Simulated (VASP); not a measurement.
# ZrPt3 (P6_3/mmc) in VASP: single point with PBEsol

Aim: the single point of ZrPt3 with PBEsol.

Everything below comes from runs of VASP 6.6.1. Logs are shortened: lines on timing, memory, paths and dates and some standing lists are left out, and cuts for length are marked.

### 1 The cell of the first run

Symmetry: P6_3/mmc, No. 194, hexagonal system. Conventional cell: a = 5.693 Å, b = 5.693 Å, c = 9.300 Å, α = 90.00°, β = 90.00°, γ = 120.00°. Within 3.8 Å of Zr (site symmetry -3m) lie 12 Pt at 2.85 to 2.87 Å. Within 3.8 Å of Zr (site symmetry -6m2) lie 12 Pt at 2.85 Å. Within 3.7 Å of Pt (site symmetry 2/m) lie 8 Pt at 2.84 to 2.85 Å and 4 Zr at 2.85 Å. Within 3.7 Å of Pt (site symmetry mm2) lie 8 Pt at 2.79 to 2.91 Å and 4 Zr at 2.85 to 2.87 Å.

### 2 Single point, PBEsol

INCAR

```
SYSTEM = ZrPt3
  PREC = Accurate
  ENCUT = 520
  EDIFF = 1E-6
  ISMEAR = 0
  SIGMA = 0.1
  LREAL = Auto
  LASPH = .True.
  NELM = 100
  ALGO = Fast
  ISIF = 2
  LWAVE = .False.
  LCHARG = .False.
  GGA = PS
  NBANDS = 98
```

KPOINTS

```
regular mesh
0
Gamma
  6 6 2
  0 0 0
```

POSCAR

```
ZrPt3
1.0
    5.6932303435      0.0000000000      0.0000000000
   -2.8466151717      4.9304821070      0.0000000000
    0.0000000000      0.0000000000      9.2999590000
Zr Pt
4 12
Direct
    0.0000000000      0.0000000000      0.5000000000
    0.0000000000      0.0000000000      0.0000000000
    0.3333333300      0.6666666700      0.2500000000
    0.6666666700      0.3333333300      0.7500000000
    0.5000000000      0.5000000000      0.5000000000
    0.5000000000      0.0000000000      0.5000000000
    0.0000000000      0.5000000000      0.5000000000
    0.5000000000      0.5000000000      0.0000000000
    0.5000000000      0.0000000000      0.0000000000
    0.0000000000      0.5000000000      0.0000000000
    0.8298588900      0.6597177800      0.2500000000
    0.3402822200      0.1701411100      0.2500000000
    0.8298588900      0.1701411100      0.2500000000
    0.1701411100      0.3402822200      0.7500000000
    0.6597177800      0.8298588900      0.7500000000
    0.1701411100      0.8298588900      0.7500000000
```

Potentials or basis: VASP PAW PBE potentials, release 64 (Zr_sv, Pt).

The run is started by

```console
$ cat potpaw_PBE.64/Zr_sv/POTCAR potpaw_PBE.64/Pt/POTCAR > POTCAR
$ mpirun -np 1 vasp_std > vasp.out
```

OUTCAR:

```text
SYSTEM = ZrPt3
   PREC = Accurate
   ENCUT = 520
   EDIFF = 1E-6
   ISMEAR = 0
   LREAL = Auto
   LASPH = .True.
   NELM = 100
   ISIF = 2
   GGA = PS

 ion  position               nearest neighbor table
   1  0.000  0.000  0.500-   7 2.85   7 2.85   5 2.85   5 2.85   6 2.85   6 2.85  14 2.87  11 2.87
                            16 2.87  13 2.87  12 2.87  15 2.87
   2  0.000  0.000  0.000-  10 2.85  10 2.85   8 2.85   8 2.85   9 2.85   9 2.85  14 2.87  11 2.87
                            16 2.87  13 2.87  12 2.87  15 2.87
   3  0.333  0.667  0.250-  12 2.85  11 2.85  13 2.85  13 2.85  12 2.85  11 2.85   6 2.85   9 2.85
                             7 2.85  10 2.85   5 2.85   8 2.85
   4  0.667  0.333  0.750-  15 2.85  14 2.85  16 2.85  16 2.85  15 2.85  14 2.85   6 2.85   9 2.85
                             7 2.85  10 2.85   5 2.85   8 2.85
   5  0.500  0.500  0.500-  12 2.84  15 2.84  14 2.84  11 2.84   6 2.85   6 2.85   1 2.85   1 2.85
                             7 2.85   7 2.85   4 2.85   3 2.85
   6  0.500  0.000  0.500-  12 2.84  15 2.84  13 2.84  16 2.84   5 2.85   5 2.85   7 2.85   7 2.85
                             1 2.85   1 2.85   4 2.85   3 2.85
   7  0.000  0.500  0.500-  13 2.84  16 2.84  14 2.84  11 2.84   1 2.85   1 2.85   6 2.85   6 2.85
                             5 2.85   5 2.85   4 2.85   3 2.85
   8  0.500  0.500  0.000-  12 2.84  15 2.84  14 2.84  11 2.84   9 2.85   9 2.85   2 2.85   2 2.85
                            10 2.85  10 2.85   4 2.85   3 2.85
   9  0.500  0.000  0.000-  12 2.84  15 2.84  13 2.84  16 2.84   8 2.85   8 2.85  10 2.85  10 2.85
                             2 2.85   2 2.85   4 2.85   3 2.85
  10  0.000  0.500  0.000-  13 2.84  16 2.84  14 2.84  11 2.84   2 2.85   2 2.85   9 2.85   9 2.85
                             8 2.85   8 2.85   4 2.85   3 2.85
  11  0.830  0.660  0.250-  13 2.79  12 2.79   7 2.84  10 2.84   8 2.84   5 2.84   3 2.85   3 2.85
                             2 2.87   1 2.87  13 2.91  12 2.91
  12  0.340  0.170  0.250-  11 2.79  13 2.79   5 2.84   8 2.84   6 2.84   9 2.84   3 2.85   3 2.85
                             1 2.87   2 2.87  11 2.91  13 2.91
  13  0.830  0.170  0.250-  11 2.79  12 2.79   7 2.84  10 2.84   9 2.84   6 2.84   3 2.85   3 2.85
                             2 2.87   1 2.87  11 2.91  12 2.91
  14  0.170  0.340  0.750-  16 2.79  15 2.79   7 2.84  10 2.84   8 2.84   5 2.84   4 2.85   4 2.85
                             1 2.87   2 2.87  16 2.91  15 2.91
  15  0.660  0.830  0.750-  14 2.79  16 2.79   5 2.84   8 2.84   6 2.84   9 2.84   4 2.85   4 2.85
                             2 2.87   1 2.87  14 2.91  16 2.91
  16  0.170  0.830  0.750-  14 2.79  15 2.79   7 2.84  10 2.84   9 2.84   6 2.84   4 2.85   4 2.85
                             2 2.87   1 2.87  14 2.91  15 2.91

  LATTYP: Found a hexagonal cell.
 ALAT       =     5.6932303435
 C/A-ratio  =     1.6335118094

  Lattice vectors:

 A1 = (   5.6932303435,   0.0000000000,   0.0000000000)
 A2 = (  -2.8466151717,   4.9304821070,   0.0000000000)
 A3 = (   0.0000000000,   0.0000000000,   9.2999590000)

Analysis of symmetry for initial positions (statically):
=====================================================================
 Subroutine PRICEL returns:
[... 161 lines left out ...]
     AMIX     =   0.40;   BMIX     =  1.00
     AMIX_MAG =   1.60;   BMIX_MAG =  1.00
  volume/ion in A,a.u.               =      16.32       110.10
  Fermi-wavevector in a.u.,A,eV,Ry     =   1.413410  2.670958 27.180742  1.997728
  Thomas-Fermi vector in A             =   2.535059
   LORBIT       =      0    0 simple, 1 ext, 2 COOP (PROOUT), +10 PAW based schemes
   GGA     = PS    functional components
   LHFCALC =     F    Hartree Fock is set to
   AEXX    =    0.0000 exact exchange contribution
   IVDW    =     0    specifies the selected vdW correction
   LEPSILON=     F    determine dielectric tensor
   LRPA    =     F    only Hartree local field effects (RPA)
 non-spin polarized calculation
 RMM-DIIS sequential band-by-band and
 Gauss-broadening in eV      SIGMA  =   0.10
  energy-cutoff  :      520.00
  volume of cell :      261.05
 maximum number of plane-waves:      7055
   NGX = 21   NGY = 21   NGZ = 35

 number of electron     168.0000013 magnetization

 Free energy of the ion-electron system (eV)
  ---------------------------------------------------
  ext. energy  EPLUGINS =         0.00000000
  ---------------------------------------------------
  free energy    TOTEN  =      -136.87417226 eV

  energy without entropy =     -136.86044232  energy(sigma->0) =     -136.86730729

 E-fermi :  11.1715     XC(G=0): -13.1127

 val. band max:       11.1656218198   @ k =   0.3333   0.1667   0.0000
 cond. band min:      11.2665737395   @ k =   0.1667   0.1667   0.0000
 fundamental gap:      0.1009519197
 Fermi energy:        11.1715068847

 k-point     1 :       0.0000    0.0000    0.0000
  band No.  band energies     occupation
      1     -38.2374      2.00000
      2     -38.2355      2.00000
      3     -38.0133      2.00000
      4     -38.0127      2.00000
      5     -16.3470      2.00000
      6     -16.3225      2.00000
[... 1375 lines left out ...]
     95      13.1562      0.00000
     96      13.1772      0.00000
 [bands above 96 left out]

------------------------ aborting loop because EDIFF is reached ----------------------------------------

  FORCE on cell =-STRESS in cart. coord.  units (eV):
  Direction    XX          YY          ZZ          XY          YZ          ZX
  --------------------------------------------------------------------------------------
  -------------------------------------------------------------------------------------
  Total       -8.3076332     -8.3076332     -8.0738310     -0.0000000      0.0000000      0.0000000
  in kB      -50.9869132    -50.9869132    -49.5519857     -0.0000000      0.0000000      0.0000000
  external PRESSURE =     -50.5086040 kB  Pullay stress =       0.0000000 kB

 VOLUME and BASIS-vectors are now :
 -----------------------------------------------------------------------------
  energy-cutoff  :      520.00
  volume of cell :      261.05
      direct lattice vectors                 reciprocal lattice vectors
     5.693230343  0.000000000  0.000000000     0.175647205  0.101409961  0.000000000
    -2.846615172  4.930482107  0.000000000     0.000000000  0.202819923  0.000000000
     0.000000000  0.000000000  9.299959000     0.000000000  0.000000000  0.107527356

 POSITION                                       TOTAL-FORCE (eV/Angst)
 -----------------------------------------------------------------------------------
      0.00000      0.00000      4.64998        -0.000000      0.000000     -0.000000
      0.00000      0.00000      0.00000         0.000000      0.000000     -0.000000
     -0.00000      3.28699      2.32499         0.000000     -0.000000     -0.000000
      2.84662      1.64349      6.97497        -0.000000      0.000000      0.000000
      1.42331      2.46524      4.64998        -0.000000      0.000000     -0.000000
      2.84662      0.00000      4.64998        -0.000000      0.000000     -0.000000
[... 8 lines left out ...]
      1.39364      4.09160      6.97497        -0.014996     -0.008658     -0.000000
     -1.39364      4.09160      6.97497         0.014996     -0.008658     -0.000000
 -----------------------------------------------------------------------------------
    total drift:                               -0.000000      0.000000      0.000000

  FREE ENERGIE OF THE ION-ELECTRON SYSTEM (eV)
  ---------------------------------------------------
  free  energy   TOTEN  =      -136.8741722638 eV

  energy  without entropy=     -136.8604423166  energy(sigma->0) =     -136.86730729
```

stdout:

```text
POSCAR found type information on POSCAR ZrPt
 POSCAR found :  2 types and      16 ions
 scaLAPACK will be used
 -----------------------------------------------------------------------------
|                                                                             |
|                                                                             |
|     You enforced a specific xc type in the INCAR file but a different       |
|     I HOPE YOU KNOW WHAT YOU ARE DOING!                                     |
|                                                                             |
 -----------------------------------------------------------------------------

 LDA part: xc-table for (Slater+PW92), standard interpolation
 POSCAR, INCAR and KPOINTS ok, starting setup
 FFT: planning ... GRIDC
 FFT: planning ... GRID_SOFT
 FFT: planning ... GRID
 WAVECAR not read
 entering main loop
WARNING in EDDRMM: call to ZHEGV failed, returncode =   8  4     75
WARNING in EDDRMM: call to ZHEGV failed, returncode =   6  3     41
WARNING in EDDRMM: call to ZHEGV failed, returncode =   8  4     47
WARNING in EDDRMM: call to ZHEGV failed, returncode =   8  4     40
WARNING in EDDRMM: call to ZHEGV failed, returncode =   6  3     55
WARNING in EDDRMM: call to ZHEGV failed, returncode =   8  4     20
```

Run time: 18 min. Hardware: 1 thread of Intel Xeon Platinum 8259CL at 2.50GHz (Skylake/Cascade Lake), shared host; peak memory 0.48 GiB.

Results:

```yaml
Free_energy: -136.8742 eV
Pressure: -5.1 GPa
Largest_force: 0.017 eV/Å
Band_gap_on_the_k_mesh: zero (bands 84 and 85 overlap by 0.60 eV)
```

Forces on the atoms (eV/Å):
```
Zr   0.000  0.000  0.000
Zr   0.000  0.000  0.000
Zr   0.000  0.000  0.000
Zr   0.000  0.000  0.000
Pt   0.000  0.000  0.000
Pt   0.000  0.000  0.000
Pt   0.000  0.000  0.000
Pt   0.000  0.000  0.000
Pt   0.000  0.000  0.000
Pt   0.000  0.000  0.000
Pt   0.000 -0.017  0.000
Pt   0.015  0.009  0.000
Pt  -0.015  0.009  0.000
Pt   0.000  0.017  0.000
Pt  -0.015 -0.009  0.000
Pt   0.015 -0.009  0.000
```

Caveat: the cell stands under tension; the PAW data sets were made with another functional, which shifts forces and pressure a little; spin-orbit coupling is left out, which moves the levels of the heavy elements.
